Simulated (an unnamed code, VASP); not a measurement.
# CrSBr: VASP beside the unnamed code

Wanted: the spread between two codes on one cell, functional and k mesh. The cell is taken from a series of VASP runs on this material, whose earlier steps may have relaxed, scaled or displaced it; both programs get it as it stands. Other levels of theory on this material are compared in a session of their own.

Method: plane waves, with VASP 6.6.1 beside it; band structure at r2SCAN, DFT+U, in the unnamed code.

In doubt: warnings of the run leave room for a lower electronic state, so energies may not be the lowest and differences between runs may mislead.

## Step 1: Starting point

Symmetry: Pmmn, No. 59, orthorhombic system. Conventional cell: a = 3.540 Å, b = 4.755 Å, c = 8.394 Å, α = 90.00°, β = 90.00°, γ = 90.00°. Br has 2 Cr at 2.51 Å nearest. Cr has 4 S at 2.39 to 2.42 Å and 2 Br at 2.51 Å nearest. S has 4 Cr at 2.39 to 2.42 Å nearest. Farther neighbours and most contacts between anions are not listed.

Coordinates:

```
Br Cr S
1.0
     3.54046    0.00000    0.00000
     0.00000    4.75547    0.00000
     0.00000    0.00000    8.39404
Br Cr S
2 2 2
Direct
  0.50000 0.50000 0.33404
  0.00000 0.00000 0.66596
  0.00000 0.50000 0.12126
  0.50000 0.00000 0.87874
  0.00000 0.00000 0.07050
  0.50000 0.50000 0.92950
```

## Step 2: VASP: band structure, r2SCAN, DFT+U

With cell and atoms fixed, the geometry can't cause a difference; cores, projectors, grids and the points listed under the comparison can.

Lines of VASP's logs that name or quote its potential files are left out.

File INCAR:

```
SYSTEM = CrSBr
PREC = Accurate
ENCUT = 350
EDIFF = 1E-06
NELM = 100
ISMEAR = 0
SIGMA = 0.03
LREAL = .FALSE.
ALGO = Normal
METAGGA = R2SCAN
LASPH = .TRUE.
NBANDS = 44
ISPIN = 2
MAGMOM = 0 0 3 -3 0 0
LDAU = .TRUE.
LDAUTYPE = 2
LDAUL = -1 2 -1
LDAUU = 0 1.9 0
LDAUJ = 0 0 0
LDAUPRINT = 1
LMAXMIX = 4
LORBIT = 11
LWAVE = .FALSE.
LCHARG = .FALSE.
KPAR = 4
```

File POSCAR:

```
CrSBr
1.0
    3.5404561400      0.0000000000      0.0000000000
    0.0000000000      4.7554718500      0.0000000000
    0.0000000000      0.0000000000      8.3940423500
Br Cr S
2 2 2
Direct
    0.5000000000      0.5000000000      0.3340421400
    0.0000000000      0.0000000000      0.6659578600
    0.0000000000      0.5000000000      0.1212566000
    0.5000000000      0.0000000000      0.8787434000
    0.0000000000      0.0000000000      0.0704985700
    0.5000000000      0.5000000000      0.9295014300
```

File KPOINTS:

```
Automatic mesh
0
Gamma
6 6 4
0 0 0
```

File KPOINTS_OPT:

```
Line mode
8
Line-mode
Reciprocal
  0.00000000   0.00000000   0.00000000 GAMMA
  0.50000000   0.00000000   0.00000000 X

  0.50000000   0.00000000   0.00000000 X
  0.50000000   0.50000000   0.00000000 S

  0.50000000   0.50000000   0.00000000 S
  0.00000000   0.50000000   0.00000000 Y

  0.00000000   0.50000000   0.00000000 Y
  0.00000000   0.00000000   0.00000000 GAMMA

  0.00000000   0.00000000   0.00000000 GAMMA
  0.00000000   0.00000000   0.50000000 Z

  0.00000000   0.00000000   0.50000000 Z
  0.50000000   0.00000000   0.50000000 U

  0.50000000   0.00000000   0.50000000 U
  0.50000000   0.50000000   0.50000000 R

  0.50000000   0.50000000   0.50000000 R
  0.00000000   0.50000000   0.50000000 T

  0.00000000   0.50000000   0.50000000 T
  0.00000000   0.00000000   0.50000000 Z

  0.00000000   0.50000000   0.00000000 Y
  0.00000000   0.50000000   0.50000000 T

  0.50000000   0.00000000   0.50000000 U
  0.50000000   0.00000000   0.00000000 X

  0.50000000   0.50000000   0.00000000 S
  0.50000000   0.50000000   0.50000000 R
```

Potentials, in the order of the species: Br, Cr_pv and S (PBE family, release 64).

Command:

```console
$ mpirun -np 4 vasp_std
```

Numbers of over 12 decimals in the logs are rounded to 6 here.

Output:

```text
[banner, memory and clock lines left out]
running    4 mpi-ranks, on    1 nodes
 distrk:  each k-point on    1 cores,    4 groups
 distr:  one band on    1 cores,    1 groups

 POSCAR found type information on POSCAR BrCrS
 POSCAR found :  3 types and       6 ions
|                                                                             |
|               ----> ADVICE to this user running VASP <----                  |
|                                                                             |
|     You enforced a specific xc type in the INCAR file but a different       |
|     [... a line on the potential file left out ...]
|     I HOPE YOU KNOW WHAT YOU ARE DOING!                                     |
|                                                                             |

 LDA part: xc-table for (None), standard interpolation
 POSCAR, INCAR and KPOINTS ok, starting setup
 FFT: planning ... GRIDC
 FFT: planning ... GRID_SOFT
 FFT: planning ... GRID
 WAVECAR not read
 entering main loop
       N       E                     dE             d eps       ncg     rms          rms(c)
DAV:   1     0.335325086284E+03    0.33533E+03   -0.20281E+04  9248   0.804E+02
DAV:   2    -0.583298785765E+02   -0.39365E+03   -0.36997E+03  9188   0.258E+02
DAV:   3    -0.880619779464E+02   -0.29732E+02   -0.29274E+02 10136   0.772E+01
DAV:   4    -0.886017059878E+02   -0.53973E+00   -0.53239E+00 10740   0.107E+01
DAV:   5    -0.886176628056E+02   -0.15957E-01   -0.15881E-01 11744   0.175E+00    0.212E+01
DAV:   6    -0.770850626454E+02    0.11533E+02   -0.32890E+01  9976   0.473E+01    0.214E+01
DAV:   7    -0.765576327485E+02    0.52743E+00   -0.66048E+00 10080   0.255E+01    0.915E+00
DAV:   8    -0.767283165163E+02   -0.17068E+00   -0.73939E-01 10244   0.393E+00    0.527E+00
DAV:   9    -0.767989123837E+02   -0.70596E-01   -0.10441E-01 10060   0.262E+00    0.151E+00
DAV:  10    -0.768110932758E+02   -0.12181E-01   -0.28794E-02  9692   0.112E+00    0.821E-01
DAV:  11    -0.768113000063E+02   -0.20673E-03   -0.26593E-03 10376   0.368E-01    0.520E-01
DAV:  12    -0.768111377733E+02    0.16223E-03   -0.62568E-04  9752   0.200E-01    0.273E-01
DAV:  13    -0.768110785452E+02    0.59228E-04   -0.14460E-04  9896   0.887E-02    0.889E-02
DAV:  14    -0.768110148023E+02    0.63743E-04   -0.33705E-05 10136   0.460E-02    0.547E-02
DAV:  15    -0.768110490520E+02   -0.34250E-04   -0.11756E-05  9428   0.200E-02    0.189E-02
DAV:  16    -0.768110410677E+02    0.79843E-05   -0.19060E-06  8652   0.103E-02    0.818E-03
DAV:  17    -0.768110413232E+02   -0.25554E-06   -0.27622E-07  5000   0.317E-03
   1 F= -.76811041E+02 E0= -.76811041E+02  d E =-.990845E-29  mag=     0.0000
 Start KPOINTS_OPT (optional k-point list driver)
k-point batch [1-48\96]
       N       E                     dE             ncg
DAV:   1    -0.890638561799E+04   -0.43888E+05     9256
DAV:   2    -0.275206341163E+05   -0.18614E+05     9412
DAV:   3    -0.288223324938E+05   -0.13017E+04    10700
DAV:   4    -0.288444803223E+05   -0.22148E+02    11256
DAV:   5    -0.288448900707E+05   -0.40975E+00     9752
DAV:   6    -0.288448981981E+05   -0.81275E-02    10284
DAV:   7    -0.288448984215E+05   -0.22334E-03    10540
DAV:   8    -0.288448984285E+05   -0.70015E-05     9404
DAV:   9    -0.288448984290E+05   -0.50711E-06     8240
k-point batch [49-96\96]
       N       E                     dE             ncg
DAV:   1    -0.924639522791E+04   -0.61462E+05     9352
DAV:   2    -0.276911308470E+05   -0.18445E+05     9416
DAV:   3    -0.289824949625E+05   -0.12914E+04    10740
DAV:   4    -0.290045340185E+05   -0.22039E+02    11304
DAV:   5    -0.290049330387E+05   -0.39902E+00     9808
DAV:   6    -0.290049408575E+05   -0.78188E-02    10432
DAV:   7    -0.290049410731E+05   -0.21562E-03    10504
DAV:   8    -0.290049410797E+05   -0.65766E-05     9324
DAV:   9    -0.290049410802E+05   -0.53733E-06     8096
```

From OUTCAR (step 2):

```text
ion  position               nearest neighbor table
   1  0.500  0.500  0.334-   3 2.51   3 2.51
   2  0.000  0.000  0.666-   4 2.51   4 2.51
   3  0.000  0.500  0.121-   6 2.39   6 2.39   5 2.42   5 2.42   1 2.51   1 2.51
   4  0.500  0.000  0.879-   5 2.39   5 2.39   6 2.42   6 2.42   2 2.51   2 2.51
   5  0.000  0.000  0.070-   4 2.39   4 2.39   3 2.42   3 2.42
   6  0.500  0.500  0.930-   3 2.39   3 2.39   4 2.42   4 2.42

  LATTYP: Found a simple orthorhombic cell.
 ALAT       =     3.5404561400
 B/A-ratio  =     1.3431805570
 C/A-ratio  =     2.3708929070

 Subroutine GETGRP returns: Found  8 space group operations
 (whereof  4 operations were pure point group operations)

The static configuration has the point symmetry C_2v.
 The point group associated with its full space group is D_2h.

 Found     48 irreducible k-points:

   k-points           NKPTS =     48   k-points in BZ     NKDIM =     48   number of bands    NBANDS=     44

   dimension x,y,z NGX =    24 NGY =   30 NGZ =   54
   dimension x,y,z NGXF=    48 NGYF=   60 NGZF=  108

   ENCUT  =  350.0 eV  25.72 Ry    5.07 a.u.   5.40  7.25 12.80*2*pi/ulx,y,z

   NELECT =      50.0000    total number of electrons

 k-points in reciprocal lattice and weights: Automatic mesh
   0.00000000  0.00000000  0.00000000       0.007
   0.16666667  0.00000000  0.00000000       0.014
   0.33333333  0.00000000  0.00000000       0.014
   0.50000000  0.00000000  0.00000000       0.007
   0.00000000  0.16666667  0.00000000       0.014
   0.16666667  0.16666667  0.00000000       0.028
   0.33333333  0.16666667  0.00000000       0.028
   0.50000000  0.16666667  0.00000000       0.014
   0.00000000  0.33333333  0.00000000       0.014
[...]
0.33333333  0.50000000  0.50000000       0.014
   0.50000000  0.50000000  0.50000000       0.007

atom =   3  type =  2  l = 2

 onsite density matrix

spin component  1

  0.9231  0.0000  0.0000  0.0000  0.0000
  0.0000  0.9186  0.0000  0.0000  0.0000
  0.0000  0.0000  0.7801  0.0000 -0.2429
  0.0000  0.0000  0.0000  0.3626  0.0000
  0.0000  0.0000 -0.2429  0.0000  0.5018

spin component  2

  0.0318  0.0000  0.0000  0.0000  0.0000
  0.0000  0.0346  0.0000  0.0000  0.0000
  0.0000  0.0000  0.0715  0.0000  0.0674
  0.0000  0.0000  0.0000  0.2179  0.0000
  0.0000  0.0000  0.0674  0.0000  0.1570

 occupancies and eigenvectors

  o =  0.0318  v =  0.0000  0.0000  0.0000  0.0000  0.0000  1.0000  0.0000  0.0000  0.0000  0.0000      0.0000  0.0000  0.0000  0.0000  0.0000  0.0000  0.0000  0.0000  0.0000  0.0000
  o =  0.0344  v =  0.0000  0.0000  0.0000  0.0000  0.0000  0.0000  0.0000 -0.8762  0.0000  0.4819      0.0000  0.0000  0.0000  0.0000  0.0000  0.0000  0.0000  0.0000  0.0000  0.0000
  o =  0.0346  v =  0.0000  0.0000  0.0000  0.0000  0.0000  0.0000  1.0000  0.0000  0.0000  0.0000      0.0000  0.0000  0.0000  0.0000  0.0000  0.0000  0.0000  0.0000  0.0000  0.0000
  o =  0.1941  v =  0.0000  0.0000  0.0000  0.0000  0.0000  0.0000  0.0000 -0.4819  0.0000 -0.8762      0.0000  0.0000  0.0000  0.0000  0.0000  0.0000  0.0000  0.0000  0.0000  0.0000
[...]
o =  0.0344  v =  0.0000  0.0000 -0.8762  0.0000  0.4819  0.0000  0.0000  0.0000  0.0000  0.0000      0.0000  0.0000  0.0000  0.0000  0.0000  0.0000  0.0000  0.0000  0.0000  0.0000
  o =  0.0346  v =  0.0000  1.0000  0.0000  0.0000  0.0000  0.0000  0.0000  0.0000  0.0000  0.0000      0.0000  0.0000  0.0000  0.0000  0.0000  0.0000  0.0000  0.0000  0.0000  0.0000
  o =  0.1941  v =  0.0000  0.0000 -0.4819  0.0000 -0.8762  0.0000  0.0000  0.0000  0.0000  0.0000      0.0000  0.0000  0.0000  0.0000  0.0000  0.0000  0.0000  0.0000  0.0000  0.0000
  o =  0.2179  v =  0.0000  0.0000  0.0000 -1.0000  0.0000  0.0000  0.0000  0.0000  0.0000  0.0000      0.0000  0.0000  0.0000  0.0000  0.0000  0.0000  0.0000  0.0000  0.0000  0.0000
  o =  0.3610  v =  0.0000  0.0000  0.0000  0.0000  0.0000  0.0000  0.0000 -0.5014  0.0000 -0.8652      0.0000  0.0000  0.0000  0.0000  0.0000  0.0000  0.0000  0.0000  0.0000  0.0000
  o =  0.3626  v =  0.0000  0.0000  0.0000  0.0000  0.0000  0.0000  0.0000  0.0000  1.0000  0.0000      0.0000  0.0000  0.0000  0.0000  0.0000  0.0000  0.0000  0.0000  0.0000  0.0000
  o =  0.9186  v =  0.0000  0.0000  0.0000  0.0000  0.0000  0.0000  1.0000  0.0000  0.0000  0.0000      0.0000  0.0000  0.0000  0.0000  0.0000  0.0000  0.0000  0.0000  0.0000  0.0000
  o =  0.9209  v =  0.0000  0.0000  0.0000  0.0000  0.0000  0.0000  0.0000 -0.8652  0.0000  0.5014      0.0000  0.0000  0.0000  0.0000  0.0000  0.0000  0.0000  0.0000  0.0000  0.0000
  o =  0.9231  v =  0.0000  0.0000  0.0000  0.0000  0.0000  1.0000  0.0000  0.0000  0.0000  0.0000      0.0000  0.0000  0.0000  0.0000  0.0000  0.0000  0.0000  0.0000  0.0000  0.0000

 average (electrostatic) potential at core
       1 -67.2026       2 -67.2026       3 -78.7198       4 -78.7198       5 -91.3086
       6 -91.3086

 E-fermi :   2.3614

 spin component 1
 k-point     1 :       0.0000    0.0000    0.0000
  band No.  band energies     occupation
    ...
     21       0.5330      1.00000
     22       1.2259      1.00000
     23       1.5288      1.00000
     24       2.0222      1.00000
     25       2.1334      1.00000
     26       3.3859      0.00000
     27       3.9949      0.00000
     28       4.9050      0.00000
     29       5.2537      0.00000
     30       5.5283      0.00000
    ...

 k-point     2 :       0.1667    0.0000    0.0000
  band No.  band energies     occupation
    ...
     21       0.3600      1.00000
     22       1.0831      1.00000
     23       1.3393      1.00000
     24       1.5690      1.00000
     25       1.9740      1.00000
     26       3.4608      0.00000
     27       3.9983      0.00000
     28       4.4969      0.00000
     29       5.5442      0.00000
     30       5.7083      0.00000
    ...

 k-point     3 :       0.3333    0.0000    0.0000
  band No.  band energies     occupation
    ...
     21       0.5491      1.00000
     22       0.7944      1.00000
     23       0.8135      1.00000
     24       1.0970      1.00000
     25       1.6448      1.00000
     26       3.4442      0.00000
     27       3.9956      0.00000
     28       4.5721      0.00000
     29       5.4891      0.00000
     30       5.6940      0.00000
    ...

 k-point     4 :       0.5000    0.0000    0.0000
  band No.  band energies     occupation
    ...
     21       0.4795      1.00000
     22       0.5165      1.00000
     23       0.5417      1.00000
     24       0.9254      1.00000
     25       1.4274      1.00000
     26       3.4048      0.00000
     27       3.9925      0.00000
     28       4.8243      0.00000
     29       5.4030      0.00000
     30       5.6234      0.00000
    ...

 k-point     5 :       0.0000    0.1667    0.0000
  band No.  band energies     occupation
    ...
     21       0.5925      1.00000
     22       1.0423      1.00000
     23       1.4323      1.00000
     24       1.5623      1.00000
     25       1.9233      1.00000
     26       3.9938      0.00000
     27       4.0991      0.00000
     28       4.7768      0.00000
     29       5.2162      0.00000
     30       5.7478      0.00000
    ...

 k-point     6 :       0.1667    0.1667    0.0000
  band No.  band energies     occupation
    ...
     21       0.4601      1.00000
     22       0.8307      1.00000
     23       1.2448      1.00000
     24       1.5359      1.00000
     25       1.6912      1.00000
     26       3.9942      0.00000
     27       4.1347      0.00000
     28       4.4130      0.00000
     29       5.6151      0.00000
     30       5.7445      0.00000
    ...

  Total        1.2643670      1.7048527      1.1282592      0.0000000      0.0000000      0.0000000
  in kB       14.3337477     19.3274007     12.7907338      0.0000000      0.0000000      0.0000000
  external PRESSURE =      15.4839608 kB  Pullay stress =       0.0000000 kB

  energy-cutoff  :      350.00
  volume of cell :      141.33
      direct lattice vectors                 reciprocal lattice vectors
     3.540456140  0.000000000  0.000000000     0.282449481  0.000000000  0.000000000
     0.000000000  4.755471850  0.000000000     0.000000000  0.210284075  0.000000000
     0.000000000  0.000000000  8.394042350     0.000000000  0.000000000  0.119132113

 POSITION                                       TOTAL-FORCE (eV/Angst)
 -----------------------------------------------------------------------------------
      1.77023      2.37774      2.80396         0.000000      0.000000      0.109316
      0.00000      0.00000      5.59008         0.000000      0.000000     -0.109316
      0.00000      2.37774      1.01783         0.000000      0.000000      0.205836
      1.77023      0.00000      7.37621         0.000000      0.000000     -0.205836
      0.00000      0.00000      0.59177         0.000000      0.000000      0.228408
      1.77023      2.37774      7.80227         0.000000      0.000000     -0.228408
 -----------------------------------------------------------------------------------
    total drift:                                0.000000      0.000000      0.000000

  FREE ENERGIE OF THE ION-ELECTRON SYSTEM (eV)
  ---------------------------------------------------
  free  energy   TOTEN  =       -76.8110413232 eV

  energy  without entropy=      -76.8110413232  energy(sigma->0) =      -76.81104132

 total charge
# of ion       s       p       d       tot
------------------------------------------
    1        1.608   3.292   0.019   4.920
    2        1.608   3.292   0.019   4.920
    3        0.400   6.265   3.975  10.639
    4        0.400   6.265   3.975  10.639
    5        1.321   2.471   0.000   3.792
    6        1.321   2.471   0.000   3.792
--------------------------------------------------
tot          6.658  24.056   7.988  38.702

 magnetization (x)
# of ion       s       p       d       tot
------------------------------------------
    1        0.000  -0.032   0.004  -0.027
    2       -0.000   0.032  -0.004   0.027
    3        0.030   0.029   2.967   3.025
    4       -0.030  -0.029  -2.967  -3.025
    5       -0.000   0.026   0.000   0.026
    6        0.000  -0.026   0.000  -0.026
--------------------------------------------------
tot          0.000   0.000   0.000   0.000

[... 1 further part left out ...]
```

The run ends at a pressure of 1.55 GPa, with forces up to 0.23 eV/Å.

(Continued in part 2 of 2.)

[Lines on the potential files, build, host, timing and source positions are cut from VASP's logs without a mark.]

[Logs are printed without paths, hosts, clocks, repeated set-up lines and the standing remarks that a program may print on its own settings, such as how far it seeks lower states.]

[Hosts, paths, dates, database ids (printed as entryN), source tags and the programs' standing remarks are cut or masked in the printed files.]
